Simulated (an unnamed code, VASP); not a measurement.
# CuF2 in two plane-wave programs, part 2 of 2

Wanted: the spread between two codes on one cell, functional and k mesh. The two relaxations start from unlike cells of this crystal (the structure described is the unnamed code's start), so only their ends are compared.

VASP 6.6.1 and the unnamed code.

So far: Set-up; the unnamed code: relaxation of cell and atoms, PBE with D3(BJ).

**3. VASP: relaxation of cell and atoms, PBE with D3(BJ)**

Level of this step: PBE with D3(BJ), spin-polarised from an antiferromagnetic start; plane waves and PAW (Cu, F) (VASP).

Its own start cell and the same functional, mesh and smearing now go to VASP, with its own data sets.

Lines of VASP's logs that name or quote its potential files are left out.

INCAR reads:

```
SYSTEM = CuF2
PREC = Accurate
ENCUT = 600
EDIFF = 1E-07
NELM = 200
ISMEAR = 0
SIGMA = 0.02
LREAL = .FALSE.
ALGO = Normal
GGA = PE
IVDW = 12
NBANDS = 34
ISPIN = 2
MAGMOM = 0.62 -0.62 0 -0 0 -0
LASPH = .TRUE.
LMAXMIX = 4
LORBIT = 11
LWAVE = .FALSE.
LCHARG = .FALSE.
ISIF = 3
IBRION = 2
NSW = 80
EDIFFG = -0.005
GGA_COMPAT = .FALSE.
NELMIN = 4
KPAR = 2
```

POSCAR reads:

```
CuF2
1.0
    3.3886769486      0.0000000000      0.0365429349
    0.0000000000      4.5821328579      0.0000000000
   -2.7950705097      0.0000000000      4.5806460460
Cu F
2 4
Direct
    0.0000000461      0.0000000000      0.0000000548
    0.0000000461      0.5000000000      0.5000000548
    0.2486500188      0.2957277009      0.2950668754
    0.7513500733      0.7957277009      0.2049332344
    0.7513500733      0.7042722991      0.7049332344
    0.2486500188      0.2042722991      0.7950668754
```

KPOINTS reads:

```
Automatic mesh
0
Gamma
8 6 6
0 0 0
```

PAW data sets: Cu and F (PBE family, release 64).

Launch:

```bash
mpirun -np 2 vasp_std
```

Numbers of over 12 decimals in the logs are rounded to 6 here.

Log:

```text
[banner, memory and clock lines left out]
running    2 mpi-ranks, on    1 nodes
 distrk:  each k-point on    1 cores,    2 groups
 distr:  one band on    1 cores,    1 groups

 POSCAR found type information on POSCAR CuF
 POSCAR found :  2 types and       6 ions
 LDA part: xc-table for (Slater+PW92), standard interpolation
 POSCAR, INCAR and KPOINTS ok, starting setup
 FFT: planning ... GRIDC
 FFT: planning ... GRID_SOFT
 FFT: planning ... GRID
 WAVECAR not read
 entering main loop
       N       E                     dE             d eps       ncg     rms          rms(c)
DAV:   1     0.662970956869E+03    0.66297E+03   -0.26810E+04 14480   0.229E+03
DAV:   2     0.679250523426E+02   -0.59505E+03   -0.54226E+03 15012   0.522E+02
DAV:   3    -0.253888707044E+02   -0.93314E+02   -0.89561E+02 16152   0.222E+02
DAV:   4    -0.296219544973E+02   -0.42331E+01   -0.41966E+01 19706   0.507E+01
DAV:   5    -0.296857122817E+02   -0.63758E-01   -0.63641E-01 17388   0.603E+00    0.161E+01
DAV:   6    -0.243696888003E+02    0.53160E+01   -0.34016E+01 19262   0.100E+02    0.764E+00
DAV:   7    -0.238539377150E+02    0.51575E+00   -0.45224E+00 19722   0.762E+01    0.322E+00
DAV:   8    -0.238660836024E+02   -0.12146E-01   -0.80723E-01 21282   0.839E+00    0.164E+00
DAV:   9    -0.238173059157E+02    0.48778E-01   -0.72174E-02 22790   0.958E+00    0.936E-01
DAV:  10    -0.238222880877E+02   -0.49822E-02   -0.28259E-02 21670   0.267E+00    0.368E-01
DAV:  11    -0.238217616088E+02    0.52648E-03   -0.33624E-03 21978   0.229E+00    0.971E-02
DAV:  12    -0.238219539907E+02   -0.19238E-03   -0.11466E-03 21292   0.514E-01    0.569E-02
DAV:  13    -0.238220111443E+02   -0.57154E-04   -0.23619E-04 20522   0.254E-01    0.218E-02
DAV:  14    -0.238220141590E+02   -0.30147E-05   -0.17995E-05 22312   0.717E-02    0.144E-02
DAV:  15    -0.238220156737E+02   -0.15148E-05   -0.54136E-06 20666   0.373E-02    0.518E-03
DAV:  16    -0.238220157738E+02   -0.10004E-06   -0.79070E-07 16796   0.239E-02    0.175E-03
DAV:  17    -0.238220157952E+02   -0.21430E-07   -0.33393E-07 11922   0.895E-03
   1 F= -.24665759E+02 E0= -.24665759E+02  d E =-.246658E+02  mag=    -0.0000
[...]
2 F= -.24665778E+02 E0= -.24665778E+02  d E =-.189618E-04  mag=    -0.0000
[...]
3 F= -.24665775E+02 E0= -.24665775E+02  d E =-.162834E-04  mag=    -0.0000
[...]
4 F= -.24665777E+02 E0= -.24665777E+02  d E =-.182827E-04  mag=    -0.0000
[...]
5 F= -.24665776E+02 E0= -.24665776E+02  d E =-.172385E-04  mag=    -0.0000
[...]
6 F= -.24665777E+02 E0= -.24665777E+02  d E =-.179734E-04  mag=    -0.0000
[...]
7 F= -.24665786E+02 E0= -.24665786E+02  d E =-.875457E-05  mag=    -0.0000
 trial-energy change:   -0.000009  1 .order   -0.000009   -0.000012   -0.000007
 step:   2.3693(harm=  2.3693)  dis= 0.00063  next Energy=   -24.665791 (dE=-0.138E-04)
 bond charge predicted
       N       E                     dE             d eps       ncg     rms          rms(c)
DAV:   1    -0.238206765356E+02    0.17995E-03   -0.87012E-03 16838   0.756E-01    0.637E-02
DAV:   2    -0.238206422388E+02    0.34297E-04   -0.43889E-04 21708   0.254E-01    0.231E-02
DAV:   3    -0.238206353420E+02    0.68968E-05   -0.10558E-05 21548   0.503E-02    0.104E-02
DAV:   4    -0.238206335717E+02    0.17702E-05   -0.27979E-06 21874   0.241E-02    0.374E-03
DAV:   5    -0.238206335312E+02    0.40569E-07   -0.47030E-07 15088   0.114E-02
   8 F= -.24665794E+02 E0= -.24665794E+02  d E =-.166695E-04  mag=    -0.0000
 curvature:  -1.70 expect dE=-0.417E-04 dE for cont linesearch -0.124E-05
 trial: gam= 0.83131 g(F)=  0.436E-05 g(S)=  0.201E-04 ort = 0.350E-05 (trialstep = 0.518E+00)
 search vector abs. value=  0.419E-04
 reached required accuracy - stopping structural energy minimisation
```

From OUTCAR (step 3):

```text
ion  position               nearest neighbor table
   1  0.000  0.000  0.000-   5 1.92   3 1.92   6 1.93   4 1.93
   2  0.000  0.500  0.500-   4 1.92   6 1.92   3 1.93   5 1.93
   3  0.249  0.296  0.295-   1 1.92   2 1.93
   4  0.751  0.796  0.205-   2 1.92   1 1.93
   5  0.751  0.704  0.705-   1 1.92   2 1.93
   6  0.249  0.204  0.795-   2 1.92   1 1.93

  LATTYP: Found a simple monoclinic cell.
 ALAT       =     3.3888739794
 B/A-ratio  =     1.3521107264
 C/A-ratio  =     1.3736689439
 COS(beta)  =    -0.1382027174

 Subroutine GETGRP returns: Found  4 space group operations
 (whereof  2 operations were pure point group operations)

The static configuration has the point symmetry S_2 .
 The point group associated with its full space group is C_2h.

 Found    104 irreducible k-points:

   k-points           NKPTS =    104   k-points in BZ     NKDIM =    104   number of bands    NBANDS=     34

   dimension x,y,z NGX =    28 NGY =   40 NGZ =   48
   dimension x,y,z NGXF=    56 NGYF=   80 NGZF=   96

   ENCUT  =  600.0 eV  44.10 Ry    6.64 a.u.   6.77  9.15 10.72*2*pi/ulx,y,z

   NELECT =      50.0000    total number of electrons

 k-points in reciprocal lattice and weights: Automatic mesh
   0.00000000  0.00000000  0.00000000       0.003
   0.12500000  0.00000000  0.00000000       0.007
   0.25000000  0.00000000  0.00000000       0.007
   0.37500000  0.00000000  0.00000000       0.007
   0.50000000  0.00000000  0.00000000       0.003
   0.00000000  0.16666667  0.00000000       0.007
   0.12500000  0.16666667  0.00000000       0.014
   0.25000000  0.16666667  0.00000000       0.014
   0.37500000  0.16666667  0.00000000       0.014
[...]
0.37500000  0.50000000  0.50000000       0.007
   0.50000000  0.50000000  0.50000000       0.003

 Edisp (eV)   -0.84493

 average (electrostatic) potential at core
       1 -69.5649       2 -69.5649       3 -77.6708       4 -77.6708       5 -77.6708
       6 -77.6708

 E-fermi :   1.2764

 spin component 1
 k-point     1 :       0.0000    0.0000    0.0000
  band No.  band energies     occupation
    ...
     21      -0.2650      1.00000
     22       0.0546      1.00000
     23       0.2467      1.00000
     24       0.7527      1.00000
     25       1.0732      1.00000
     26       2.1323      0.00000
     27       4.5121      0.00000
     28       9.8698      0.00000
     29      10.0505      0.00000
     30      10.7606      0.00000
    ...

 k-point     2 :       0.1250    0.0000    0.0000
  band No.  band energies     occupation
    ...
     21      -0.1775      1.00000
     22       0.1679      1.00000
     23       0.2120      1.00000
     24       0.6305      1.00000
     25       0.9411      1.00000
     26       2.1198      0.00000
     27       4.9944      0.00000
     28      10.0994      0.00000
     29      10.2472      0.00000
     30      11.0855      0.00000
    ...

 k-point     3 :       0.2500    0.0000    0.0000
  band No.  band energies     occupation
    ...
     21      -0.0524      1.00000
     22       0.1234      1.00000
     23       0.2960      1.00000
     24       0.4470      1.00000
     25       0.6783      1.00000
     26       2.1104      0.00000
     27       6.2226      0.00000
     28      10.1764      0.00000
     29      10.9696      0.00000
     30      11.7844      0.00000
    ...

 k-point     4 :       0.3750    0.0000    0.0000
  band No.  band energies     occupation
    ...
     21      -0.0856      1.00000
     22       0.0354      1.00000
     23       0.1455      1.00000
     24       0.2757      1.00000
     25       0.8542      1.00000
     26       2.1286      0.00000
     27       7.7662      0.00000
     28      10.2645      0.00000
     29      10.8045      0.00000
     30      11.4361      0.00000
    ...

 k-point     5 :       0.5000    0.0000    0.0000
  band No.  band energies     occupation
    ...
     21      -0.1482      1.00000
     22       0.0163      1.00000
     23       0.0932      1.00000
     24       0.2271      1.00000
     25       0.9849      1.00000
     26       2.1452      0.00000
     27       8.9353      0.00000
     28       9.9691      0.00000
     29      10.3859      0.00000
     30      10.9016      0.00000
    ...

 k-point     6 :       0.0000    0.1667    0.0000
  band No.  band energies     occupation
    ...
     21      -0.2588      1.00000
     22       0.0660      1.00000
     23       0.2130      1.00000
     24       0.7131      1.00000
     25       1.0331      1.00000
     26       2.0692      0.00000
     27       4.8868      0.00000
     28       9.3638      0.00000
     29      10.2093      0.00000
     30      10.9140      0.00000
    ...

 Edisp (eV)   -0.84516

  Total       0.02560     0.02928     0.02800     0.00000     0.00000    -0.01016
  in kB       0.57374     0.65638     0.62760     0.00000     0.00000    -0.22765
  external pressure =        0.62 kB  Pullay stress =        0.00 kB

  energy-cutoff  :      600.00
  volume of cell :       71.48
      direct lattice vectors                 reciprocal lattice vectors
     3.386256601  0.000000000  0.035487325     0.293434952  0.000000000  0.179048590
     0.000000000  4.579698929  0.000000000     0.000000000  0.218354965  0.000000000
    -2.794500450  0.000000000  4.579785327    -0.002273736  0.000000000  0.216963454

 POSITION                                       TOTAL-FORCE (eV/Angst)
 -----------------------------------------------------------------------------------
      0.00000      0.00000      0.00000         0.000000     -0.000000      0.000000
     -1.39725      2.28985      2.28989         0.000000     -0.000000      0.000000
      0.01797      1.35519      1.36002         0.003713      0.002355     -0.001811
      1.97104      3.64504      0.96536        -0.003713      0.002355      0.001811
      0.57379      3.22451      3.25526        -0.003713     -0.002355      0.001811
     -1.37928      0.93466      3.64991         0.003713     -0.002355     -0.001811
 -----------------------------------------------------------------------------------
    total drift:                               -0.000053     -0.000134     -0.000938

  FREE ENERGIE OF THE ION-ELECTRON SYSTEM (eV)
  ---------------------------------------------------
  free  energy   TOTEN  =       -24.6657935734 eV

  energy  without entropy=      -24.6657935734  energy(sigma->0) =      -24.66579357

 reached required accuracy - stopping structural energy minimisation

 total charge
# of ion       s       p       d       tot
------------------------------------------
    1        0.291   0.314   9.070   9.676
    2        0.291   0.314   9.070   9.676
    3        1.733   4.340   0.000   6.073
    4        1.733   4.340   0.000   6.073
    5        1.733   4.340   0.000   6.073
    6        1.733   4.340   0.000   6.073
--------------------------------------------------
tot          7.514  17.990  18.141  43.645

 magnetization (x)
# of ion       s       p       d       tot
------------------------------------------
    1       -0.005  -0.004   0.623   0.615
    2        0.005   0.004  -0.623  -0.615
    3        0.000   0.001   0.000   0.002
    4       -0.000  -0.001   0.000  -0.002
    5        0.000   0.001   0.000   0.002
    6       -0.000  -0.001   0.000  -0.002
--------------------------------------------------
tot          0.000   0.000   0.000   0.000

[... 1 further part left out ...]
```

CONTCAR:

```
CuF2
   1.00000000000000
     3.3862566012230699    0.0000000000000000    0.0354873249658681
     0.0000000000000000    4.5796989288399885    0.0000000000000000
    -2.7945004503915394    0.0000000000000000    4.5797853268708097
  Cu              F
     2     4
Direct
     0.0000000460999985    0.0000000000000000    0.0000000547999974
     0.0000000460999985    0.5000000000000000    0.5000000547999974
     0.2487814774063110    0.2959132309888538    0.2950331936881611
     0.7512186146936912    0.7959132309888538    0.2049669161118444
     0.7512186146936912    0.7040867690111462    0.7049669161118445
     0.2487814774063110    0.2040867690111462    0.7950331936881611
```

The magnetic state follows from one typed start and may not be the lowest. The run keeps the 4 symmetry operations of its start, so it cannot find a distortion of lower symmetry.

**4. Comparison**

Known differences besides the potentials themselves: VASP starts from the moments at which the unnamed code ended; the data sets hold 66 valence electrons in the unnamed code (on its default PAW (the set named soft_2) files) and 50 in VASP; the cutoff is 420 eV in the unnamed code and 600 eV in VASP; the unnamed code adds a Pulay correction to the stress that steers its cell, VASP none; site moments are counted in spheres of each program's own size. Total energies have different zeros and are not compared.

The two programs side by side:

| quantity | unnamed code | VASP | difference |
| --- | --- | --- | --- |
| volume (Å³) | 72.04 | 71.48 | +0.79 % |
| edge a after relaxation, in the typed setting (Å) | 3.414 | 3.386 | +0.82 % |
| edge b after relaxation, in the typed setting (Å) | 4.579 | 4.580 | -0.02 % |
| edge c after relaxation, in the typed setting (Å) | 5.345 | 5.365 | -0.38 % |
| moment on Cu1 (μB) | 0.62 | 0.61 | +0.01 |
| moment on Cu2 (μB) | -0.62 | -0.61 | -0.01 |

**5. Summary of results**

```yaml
difference_in_edge_a_after_relaxation_in_the_typed_setting_relaxation_of_cell_and_atoms_pbe_with_d3_bj: 0.82 %
```

In words: The difference in edge a after relaxation, in the typed setting is 0.82 % (relaxation of cell and atoms, PBE with D3(BJ)), within the 1.2 % picked in this series as the mark of a large difference, as far as the stopping tolerances let one tell. The data sets hold unlike numbers of valence electrons (66 in the unnamed code and 50 in VASP), so part of the differences may come from the potentials. How closely two codes agree says nothing of how well the functional describes the real material.

[Lines on the potential files, build, host, timing and source positions are cut from VASP's logs without a mark.]

[Logs are printed without paths, hosts, clocks, repeated set-up lines and the standing remarks that a program may print on its own settings, such as how far it seeks lower states.]

[Hosts, paths, dates, database ids (printed as entryN), source tags and the programs' standing remarks are cut or masked in the printed files.]

[VASP runs that did not converge can be left out without a line of their own.]
